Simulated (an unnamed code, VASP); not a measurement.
# AlN in two plane-wave programs

Aim: how closely do two programs agree when they are given the same cell, functional and k mesh? The cell is taken from a series of runs on this material, whose earlier steps may have relaxed, scaled, displaced or heated it; both programs get it as it stands.

Method: plane waves, with VASP 6.6.1 beside it; HSE06, in the unnamed code.

## 1. The structure

It takes space group P6_3mc (No. 186, hexagonal). The conventional cell has a = 3.113 Å, b = 3.113 Å, c = 4.981 Å, α = 90.00°, β = 90.00°, γ = 120.00°. Nearest to Al lie 4 N at 1.89 to 1.90 Å. Nearest to N lie 4 Al at 1.89 to 1.90 Å. Farther neighbours and most contacts between anions are not listed.

## 2. The unnamed code: single point, HSE06

The unnamed code runs on its default PAW (the set named soft_2) files.

A single point takes one fixed geometry, so differences don't come from the geometry; what else differs is listed under the comparison.

input.yaml

```yaml
crystal:
  lattice:
    - [3.113, 0.0, 0.0]
    - [-1.5565, 2.695937082, 0.0]
    - [0.0, 0.0, 4.981]
  atoms:
    - { symbol: Al, position: [0.3333333333, 0.6666666667, -0.0010004359] }
    - { symbol: Al, position: [0.6666666667, 0.3333333333, 0.4989995641] }
    - { symbol: "N", position: [0.3333333333, 0.6666666667, 0.3810004359] }
    - { symbol: "N", position: [0.6666666667, 0.3333333333, 0.8810004359] }
kpoints:
  mp_grid: { grid: [6, 6, 4] }
  band_path:
    path:
      - [0.0, 0.0, 0.0]
      - [0.5, 0.0, 0.0]
      - [0.33333333, 0.33333333, 0.0]
      - [0.0, 0.0, 0.5]
      - [0.5, 0.0, 0.5]
      - [0.33333333, 0.33333333, 0.5]
    npoints: 1
hamiltonian:
  xc: hse06
scf:
  occupations: { method: gaussian, width: 0.02 }
  n_extra_bands: 6
output:
  eigenvalues: true
  populations: true
  write_density: true
  write_potential: true
  elf: true
  volumetric_format: npy
```

The run is started by

```bash
> dft run input.yaml --threads 8 --pin off --max-ram 16384MiB --backend cpu --events-out ev --progress --plain --runs-dir out
```

Numbers of over 12 decimals in the logs are rounded to 6 here.

Log:

```text
scf.n_extra_bands = 6 over 8 filled bands (N_el = 16.0): the run solves 14 bands
Engine: dft, aarch64-unknown-linux-gnu
Pseudopotentials: kind: paw
Pseudopotential: Al, paw, valence charge 3, recommended cutoff 420 eV (normal), Al.paw
Pseudopotential: N, paw, valence charge 5, recommended cutoff 420 eV (normal), N.paw
Functional definition: HSE06
  parameter a = 0.25
  parameter omega = 0.11/bohr
  exchange = pbe_x - a*pbe_x_sr(omega) + a*exact_x_sr(omega)
  correlation = pbe_c
Crystal: 4 atoms, lattice volume = 41.803 Å³
Basis set: ecut = 420 eV, 809 PW (Γ)
Bands: 14, of which v1, the nominal top of the filled ones, is band 8 counted from 1 (7 counted from 0)
Symmetry: 12 space group operations
Space group: P63mc (ITA 186), of the structure as read, at distance tolerance 3.5e-5 Å
k-points: 21 of 144 (time reversal used)
Non-local potential: Al, projectors of the file, l = 0: 2, l = 1: 2, l = 2: 1
Non-local potential: N, projectors of the file, l = 0: 2, l = 1: 2, l = 2: 1
PAW form: soft (Blöchl's): semilocal exchange-correlation on the pseudo side does not see the compensation charge
PAW frozen core: Al, regenerated for the run's functional, and the local potential with it (the file was generated under x = pbe(κ = 0.804, μ = 0.219515), c = pbe(β = 0.066725))
PAW frozen core: N, regenerated for the run's functional, and the local potential with it (the file was generated under x = pbe(κ = 0.804, μ = 0.219515), c = pbe(β = 0.066725))
PAW one-centre angular grid: Al, 110 points (default); XC on 64 Gauss nodes
PAW one-centre angular grid: N, 110 points (default); XC on 64 Gauss nodes
Initial density: superposition of atomic densities (neutral atoms: chi_scale 0, normalization atom), corrected by the library's trained network
Initial wavefunctions: pseudopotential atomic-orbital guess
Functional: x = pbe(κ = 0.804, μ = 0.219515), c = pbe(β = 0.066725), warm-up for x = pbe(κ = 0.804, μ = 0.219515) + 0.25 (exact − pbe) at short range (hse, ω = 0.207870 Å⁻¹), c = pbe(β = 0.066725); HSE06 as pw.x's `hse` composes it (authors' and Libxc's form: `xc: wpbeh`)
SCF iter   1: F=—  HF=-1848.487355 eV  |F-HF|=—  |Δ(HF+E_count)|=         —  Δρ=7.94e-4  dr2=1.04e-4  ethr=1.77e-3  ⟨swp⟩=2.2  Hψ=2208  notcnv=0
preconditioner: auto → none  [insulator: Δε(μ)=4.180 eV  Ē_g=14.343 eV  σ=0.020 eV  W_gap=1.00  n_scr=2 (ndim 8)  ℏωp=23.0 eV  f_vac=0.000  D(μ)=0.00/eV (n_scr^D=0)]
SCF iter   2: F=-1848.487651 eV  HF=-1848.487582 eV  |F-HF|=6.91e-5  |Δ(HF+E_count)|=   2.27e-4  Δρ=4.02e-4  dr2=2.51e-5  ethr=6.49e-7  ⟨swp⟩=4.0  Hψ=808  notcnv=0  defer=1
SCF 1 stopped early in 2 iterations: F = -1848.487651 eV  dr2 = 2.51e-5
  greatest PAW one-centre occupation: 0.788 electrons in one spin orbital (limit 2), on the N atom at site 3 (counted from 0), in its partial waves of l = 0
Initial density: handed on by an earlier stage of this run
Initial wavefunctions: those handed on with the density
Functional: x = pbe(κ = 0.804, μ = 0.219515) + 0.25 (exact − pbe) at short range (hse, ω = 0.207870 Å⁻¹), c = pbe(β = 0.066725); HSE06 as pw.x's `hse` composes it (authors' and Libxc's form: `xc: wpbeh`)
Exchange kernel: α = 0.2500, screened, ω = 0.2079 Å⁻¹, Wigner–Seitz truncation, v(0) = 1043.3538 eV·Å³, q-mesh 6×6×4, nearest image of the exchange supercell L = 18.68 Å, pair-density grid 15×15×24, without the augmentation charges, whose exchange is taken in its separable form by FFT convolution over the k-point mesh (sized by the pseudopotential files, 20×20×36 at the most), smooth part of the exact exchange by density-matrix convolution
Frozen-core exchange: fock
SCF iter   1: F=—  HF=-1849.421089 eV  |F-HF|=—  |Δ(HF+E_count)|=         —  Δρ=6.28e-3  dr2=7.73e-3  ethr=1.57e-6  ⟨swp⟩=9.1  Hψ=1700  notcnv=0
preconditioner: auto → none  [insulator: Δε(μ)=5.495 eV  Ē_g=16.420 eV  σ=0.020 eV  W_gap=1.00  n_scr=2 (ndim 8)  ℏωp=23.0 eV  f_vac=0.000  D(μ)=0.00/eV (n_scr^D=0)]
SCF iter   2: F=—  HF=-1849.418194 eV  |F-HF|=—  |Δ(HF+E_count)|=   2.89e-3  Δρ=2.82e-3  dr2=2.16e-3  ethr=1.57e-6  ⟨swp⟩=3.0  Hψ=756  notcnv=0
iter 3 solved again at ethr=1.85e-8 eV; its pass at ethr=1.57e-6 eV (dr2=2.96e-6 eV) is discarded
SCF iter   3: F=—  HF=-1849.417492 eV  |F-HF|=—  |Δ(HF+E_count)|=   7.02e-4  Δρ=1.06e-4  dr2=4.99e-4  ethr=1.85e-8  ⟨swp⟩=2.5  Hψ=1274  notcnv=0
SCF iter   4: F=—  HF=-1849.422506 eV  |F-HF|=—  |Δ(HF+E_count)|=   5.01e-3  Δρ=5.09e-4  dr2=9.07e-5  ethr=1.85e-8  ⟨swp⟩=5.1  Hψ=1221  notcnv=0  defer=1
SCF iter   5: F=—  HF=-1849.422485 eV  |F-HF|=—  |Δ(HF+E_count)|=   2.12e-5  Δρ=3.71e-5  dr2=6.33e-6  ethr=1.85e-8  ⟨swp⟩=4.0  Hψ=754  notcnv=0
SCF iter   6: F=-1849.422534 eV  HF=-1849.422535 eV  |F-HF|=9.75e-7  |Δ(HF+E_count)|=   5.01e-5  Δρ=6.12e-5  dr2=1.89e-6  ethr=1.68e-9  ⟨swp⟩=4.9  Hψ=1035  notcnv=0
SCF 2 stopped early in 6 iterations: F = -1849.422534 eV  dr2 = 1.89e-6
hybrid outer 1: dexx = +5.476e-3 eV, tail = 1.03e-5 eV
Exchange kernel: α = 0.2500, screened, ω = 0.2079 Å⁻¹, Wigner–Seitz truncation, v(0) = 1043.3538 eV·Å³, q-mesh 6×6×4, nearest image of the exchange supercell L = 18.68 Å, pair-density grid 15×15×24, without the augmentation charges, whose exchange is taken in its separable form by FFT convolution over the k-point mesh (sized by the pseudopotential files, 20×20×36 at the most), smooth part of the exact exchange by density-matrix convolution
Frozen-core exchange: fock
SCF iter   1: F=—  HF=-1849.422530 eV  |F-HF|=—  |Δ(HF+E_count)|=         —  Δρ=2.23e-5  dr2=6.95e-8  ethr=3.22e-7  ⟨swp⟩=4.4  Hψ=667  notcnv=0
preconditioner: auto → none  [insulator: Δε(μ)=5.545 eV  Ē_g=16.428 eV  σ=0.020 eV  W_gap=1.00  n_scr=2 (ndim 8)  ℏωp=23.0 eV  f_vac=0.000  D(μ)=0.00/eV (n_scr^D=0)]
SCF iter   2: F=-1849.422530 eV  HF=-1849.422530 eV  |F-HF|=1.15e-8  |Δ(HF+E_count)|=   9.19e-8  Δρ=7.59e-6  dr2=2.34e-8  ethr=3.40e-10  ⟨swp⟩=4.0  Hψ=801  notcnv=0
SCF 3 converged in 2 iterations: F = -1849.422530 eV  dr2 = 2.34e-8
  greatest PAW one-centre occupation: 0.788 electrons in one spin orbital (limit 2), on the N atom at site 2 (counted from 0), in its partial waves of l = 0
hybrid outer 2: dexx = +1.051e-7 eV, tail = 5.31e-8 eV, Δε = 1.84e-3 eV (about 1.67e-4 eV left of the loop's levels)
NSCF: frozen V_eff on 6 k-points
hybrid SCF converged: 2 outer / 8 inner (+2 warm-up), last move |dexx| = 1.05e-7 eV, tail = 5.31e-8 eV
Stability not checked: this state was not tested for a lower state beside it, because the functional holds exact exchange (a hybrid, or Hartree-Fock), whose exchange loop this test does not read (fock_operator; see scf.lower_state_search)
Free energy (F): -1849.422530 eV
Frozen-core exchange: fock
Harris-Foulkes:  -1849.422530 eV  (|F-HF|=1.15e-8)
Internal energy: -1849.422530 eV  (E = F + TS)
E sigma→0 (E₀):  -1849.422530 eV
Fermi energy:    9.010211 eV
--- Per-component energies (eV) ---
  E_band       = 7.774444
  E_kinetic    = 319.956937
  E_local      = -447.458433  (includes V_loc(G=0)·N_el)
  E_nonlocal   = 108.400331
  E_hartree    = 156.279139
  E_xc         = -165.221882
  E_vxc        = -173.907180  (∫ρ·V_xc dr)
  E_exx        = -35.860256  (= α·E_x^exact, valence–valence)
  E_paw        = -1193.715457  (= ΣΔE_a)
  E_vpaw       = -40.054530  (= ΣTr[D̂ρ^β])
  E_aug_tail   = 0.000192  (compensation charges beyond the density's cutoff)
  E_ewald      = -591.669112
  E_core_change = -0.133989  (= ΣΔE_core)
  E_smearing   = -0.000000  (= −TS)
  E_closure    = -0.000000  (closes the sum)
  Σ components = -1849.422530   (vs F -1849.422530, Δ=-2.27e-13)
--- Band table (eV; the first three rows and the last of 21) ---
  k-point 0: bands = [... 4 lower, 5.2745, 5.9906, 5.9906, 6.2377, 11.7828, 14.3607, 18.6832, 18.9887, ... 2 higher]
  k-point 1: bands = [... 4 lower, 5.3738, 5.3738, 5.8799, 5.8799, 12.7780, 14.4918, 18.2841, 18.9484, ... 2 higher]
  k-point 2: bands = [... 4 lower, 5.6211, 5.6211, 5.6211, 5.6211, 14.1724, 14.1724, 18.2414, 18.2414, ... 2 higher]
  k-point 20: bands = [... 4 lower, 2.0780, 2.0780, 5.3668, 5.3668, 15.1175, 15.1175, 15.5434, 15.5434, ... 2 higher]
--- Löwdin populations: 4 sites ---
  site symbol       q [e]
     0     Al      1.8667
     1     Al      1.8667
     2      N      6.0634
     3      N      6.0634
  spilling = 0.008741 (of n_electrons = 16.000000)
```

Elapsed: 6.1 s, on 8 threads of Arm Neoverse V2, shared host; peak memory 0.88 GiB.

## 3. VASP: single point, HSE06

The same cell, functional, mesh and smearing now go to VASP, with its own data sets.

Lines of VASP's logs that name or quote its potential files are left out.

The run reads the wave functions of an earlier VASP run, which isn't shown here.

INCAR

```
SYSTEM = AlN
PREC = Accurate
ENCUT = 520
EDIFF = 1E-06
NELM = 100
ISMEAR = 0
SIGMA = 0.02
LREAL = .FALSE.
ALGO = Normal
LHFCALC = .TRUE.
AEXX = 0.25
GGA = PE
HFSCREEN = 0.208
LASPH = .TRUE.
NBANDS = 14
PRECFOCK = Fast
LORBIT = 11
LWAVE = .FALSE.
LCHARG = .FALSE.
KPAR = 8
ISIF = 2
```

POSCAR

```
AlN
1.0
    3.1130000000      0.0000000000      0.0000000000
   -1.5565000000      2.6959370820      0.0000000000
    0.0000000000      0.0000000000      4.9810000000
Al N
2 2
Direct
    0.3333333333      0.6666666667      0.9989995641
    0.6666666667      0.3333333333      0.4989995641
    0.3333333333      0.6666666667      0.3810004359
    0.6666666667      0.3333333333      0.8810004359
```

KPOINTS

```
Automatic mesh
0
Gamma
6 6 4
0 0 0
```

Potentials, in the order of the species: Al and N (PBE family, release 64).

The run is started by

```bash
> mpirun -np 8 vasp_std
```

Log:

```text
[banner, memory and clock lines left out]
running    8 mpi-ranks, on    1 nodes
 distrk:  each k-point on    1 cores,    8 groups
 distr:  one band on    1 cores,    1 groups

 POSCAR found type information on POSCAR AlN
 POSCAR found :  2 types and       4 ions
|                                                                             |
|           W    W    AA    RRRRR   N    N  II  N    N   GGGG   !!!           |
|           W    W   A  A   R    R  NN   N  II  NN   N  G    G  !!!           |
|           W    W  A    A  R    R  N N  N  II  N N  N  G       !!!           |
|           W WW W  AAAAAA  RRRRR   N  N N  II  N  N N  G  GGG   !            |
|           WW  WW  A    A  R   R   N   NN  II  N   NN  G    G                |
|           W    W  A    A  R    R  N    N  II  N    N   GGGG   !!!           |
|                                                                             |
|     For optimal performance we recommend to set                             |
|       NCORE = 2 up to number-of-cores-per-socket                            |
|     NCORE specifies how many cores store one orbital (NPAR=cpu/NCORE).      |
|     This setting can greatly improve the performance of VASP for DFT.       |
|     The default, NCORE=1 might be grossly inefficient on modern             |
|     multi-core architectures or massively parallel machines. Do your        |
|     Unfortunately you need to use the default for GW and RPA                |
|     calculations (for HF NCORE is supported but not extensively tested      |
|     yet).                                                                   |
|                                                                             |

 LDA part: xc-table for (Slater+PW92), standard interpolation
 found WAVECAR, reading the header
 POSCAR, INCAR and KPOINTS ok, starting setup
 FFT: planning ... GRIDC
 FFT: planning ... GRID_SOFT
 FFT: planning ... GRID
 reading WAVECAR
 the WAVECAR file was read successfully
 initial charge from wavefunction
 entering main loop
       N       E                     dE             d eps       ncg     rms          rms(c)
DAV:   1    -0.348884351476E+02   -0.34888E+02   -0.92004E-01   848   0.673E+00    0.125E+01
DAV:   2    -0.348942307305E+02   -0.57956E-02   -0.13459E-02   746   0.920E-01    0.815E+00
DAV:   3    -0.348930971001E+02    0.11336E-02   -0.30880E-04   732   0.168E-01    0.489E+00
DAV:   4    -0.348926767528E+02    0.42035E-03   -0.12552E-04   732   0.836E-02    0.288E+00
DAV:   5    -0.348925471979E+02    0.12955E-03   -0.35866E-05   762   0.456E-02    0.166E+00
DAV:   6    -0.348925022257E+02    0.44972E-04   -0.10115E-05   818   0.283E-02    0.954E-01
DAV:   7    -0.348924874110E+02    0.14815E-04   -0.38736E-06   714   0.187E-02    0.551E-01
DAV:   8    -0.348924828619E+02    0.45492E-05   -0.11527E-06   450   0.106E-02    0.323E-01
DAV:   9    -0.348924815156E+02    0.13463E-05   -0.66810E-07   420   0.774E-03    0.184E-01
DAV:  10    -0.348924812939E+02    0.22168E-06   -0.23508E-07   378   0.433E-03
   1 F= -.34892481E+02 E0= -.34892481E+02  d E =-.833524E-20
```

Parts of OUTCAR (step 3):

```text
ion  position               nearest neighbor table
   1  0.333  0.667  0.999-   4 1.89   4 1.89   4 1.89   3 1.90   2 3.07   2 3.07   2 3.07   2 3.07
                             2 3.07   2 3.07
   2  0.667  0.333  0.499-   3 1.89   3 1.89   3 1.89   4 1.90   1 3.07   1 3.07   1 3.07   1 3.07
                             1 3.07   1 3.07
   3  0.333  0.667  0.381-   2 1.89   2 1.89   2 1.89   1 1.90
   4  0.667  0.333  0.881-   1 1.89   1 1.89   1 1.89   2 1.90

  LATTYP: Found a hexagonal cell.
 ALAT       =     3.1130000000
 C/A-ratio  =     1.6000642467

 Subroutine GETGRP returns: Found 12 space group operations
 (whereof  6 operations were pure point group operations)

The static configuration has the point symmetry C_3v.
 The point group associated with its full space group is C_6v.

 Found     21 irreducible k-points:

   k-points           NKPTS =     21   k-points in BZ     NKDIM =    144   number of bands    NBANDS=     14

   dimension x,y,z NGX =    24 NGY =   24 NGZ =   40
   dimension x,y,z NGXF=    48 NGYF=   48 NGZF=   80

   ENCUT  =  520.0 eV  38.22 Ry    6.18 a.u.   5.79  5.79  9.26*2*pi/ulx,y,z

   NELECT =      16.0000    total number of electrons

 k-points in reciprocal lattice and weights: Automatic mesh
   0.00000000  0.00000000  0.00000000       0.007
   0.16666667  0.00000000  0.00000000       0.042
   0.33333333  0.00000000  0.00000000       0.042
   0.50000000  0.00000000  0.00000000       0.021
   0.16666667  0.16666667  0.00000000       0.042
   0.33333333  0.16666667  0.00000000       0.083
   0.33333333  0.33333333  0.00000000       0.014
   0.00000000  0.00000000  0.25000000       0.014
   0.16666667  0.00000000  0.25000000       0.083
[...]
0.33333333  0.16666667  0.50000000       0.083
   0.33333333  0.33333333  0.50000000       0.014

  exchange ACFDT corr.  =         0.00000000  see jH, gK, PRB 81, 115126

 average (electrostatic) potential at core
       1 -67.7299       2 -67.7299       3 -54.9082       4 -54.9082

 E-fermi :   5.3683

 k-point     1 :       0.0000    0.0000    0.0000
  band No.  band energies     occupation
    ...
      4       4.2748      2.00000
      5       4.2748      2.00000
      6       5.0013      2.00000
      7       5.0013      2.00000
      8       5.2470      2.00000
      9      10.7852      0.00000
     10      13.3429      0.00000
     11      17.6989      0.00000
     12      17.9823      0.00000
     13      17.9823      0.00000
    ...

 k-point     2 :       0.1667    0.0000    0.0000
  band No.  band energies     occupation
    ...
      4       2.7656      2.00000
      5       3.6405      2.00000
      6       3.8489      2.00000
      7       4.9103      2.00000
      8       5.0552      2.00000
      9      12.1114      0.00000
     10      14.4590      0.00000
     11      16.0430      0.00000
     12      16.6087      0.00000
     13      19.0028      0.00000
    ...

 k-point     3 :       0.3333    0.0000    0.0000
  band No.  band energies     occupation
    ...
      4       0.4499      2.00000
      5       1.6369      2.00000
      6       3.2026      2.00000
      7       4.2998      2.00000
      8       4.6233      2.00000
      9      12.8609      0.00000
     10      13.3655      0.00000
     11      14.7381      0.00000
     12      17.2771      0.00000
     13      18.2259      0.00000
    ...

  Total       -0.4856100     -0.4856100     -0.4117380      0.0000000      0.0000000     -0.0000000
  in kB      -18.6119898    -18.6119898    -15.7806957      0.0000000      0.0000000     -0.0000000
  external PRESSURE =     -17.6682251 kB  Pullay stress =       0.0000000 kB

  energy-cutoff  :      520.00
  volume of cell :       41.80
      direct lattice vectors                 reciprocal lattice vectors
     3.113000000  0.000000000  0.000000000     0.321233537  0.185464269  0.000000000
    -1.556500000  2.695937082  0.000000000     0.000000000  0.370928538  0.000000000
     0.000000000  0.000000000  4.981000000     0.000000000  0.000000000  0.200762899

 POSITION                                       TOTAL-FORCE (eV/Angst)
 -----------------------------------------------------------------------------------
     -0.00000      1.79729      4.97602         0.000000     -0.000000      0.003051
      1.55650      0.89865      2.48552        -0.000000      0.000000      0.003051
     -0.00000      1.79729      1.89776        -0.000000      0.000000     -0.003051
      1.55650      0.89865      4.38826         0.000000      0.000000     -0.003051
 -----------------------------------------------------------------------------------
    total drift:                                0.000000     -0.000000      0.000182

  FREE ENERGIE OF THE ION-ELECTRON SYSTEM (eV)
  ---------------------------------------------------
  free  energy   TOTEN  =       -34.8924812939 eV

  energy  without entropy=      -34.8924812939  energy(sigma->0) =      -34.89248129

 total charge
# of ion       s       p       d       tot
------------------------------------------
    1        0.420   0.455   0.000   0.875
    2        0.420   0.455   0.000   0.875
    3        1.222   2.652   0.000   3.874
    4        1.222   2.652   0.000   3.874
--------------------------------------------------
tot          3.284   6.214   0.000   9.498

[... 3 further parts left out ...]
```

The run ends at a pressure of -1.77 GPa, with forces up to 0.0031 eV/Å.

## 4. Side by side

Known differences besides the potentials themselves: exact exchange at q = 0 is treated differently, which shows on coarse meshes; VASP keeps PBE cores, the unnamed code makes them for the functional; the cutoff is 420 eV in the unnamed code and 520 eV in VASP; VASP takes a coarser grid for exact exchange (PRECFOCK = Fast). Total energies have different zeros and are not compared.

The two programs side by side:

| quantity | unnamed code | VASP | difference |
| --- | --- | --- | --- |
| gap on the k mesh (eV) | 5.545 | 5.538 | +0.007 |

A gap on the mesh is an upper bound, since the band edges may lie between its points.

## 5. Results

```yaml
difference_in_gap_on_the_k_mesh_single_point_hse06: 0.0069 eV
```

In words: The difference in gap on the k mesh is 0.0069 eV (single point, HSE06), within the 0.08 eV picked in this series as the mark of a large difference. How closely two codes agree says nothing of how well the functional describes the real material.

[Lines on the potential files, build, host, timing and source positions are cut from VASP's logs without a mark.]

[Logs are printed without paths, hosts, clocks, repeated set-up lines and the standing remarks that a program may print on its own settings, such as how far it seeks lower states.]

[Hosts, paths, dates, database ids (printed as entryN), source tags and the programs' standing remarks are cut or masked in the printed files.]

[VASP runs that did not converge can be left out without a line of their own.]
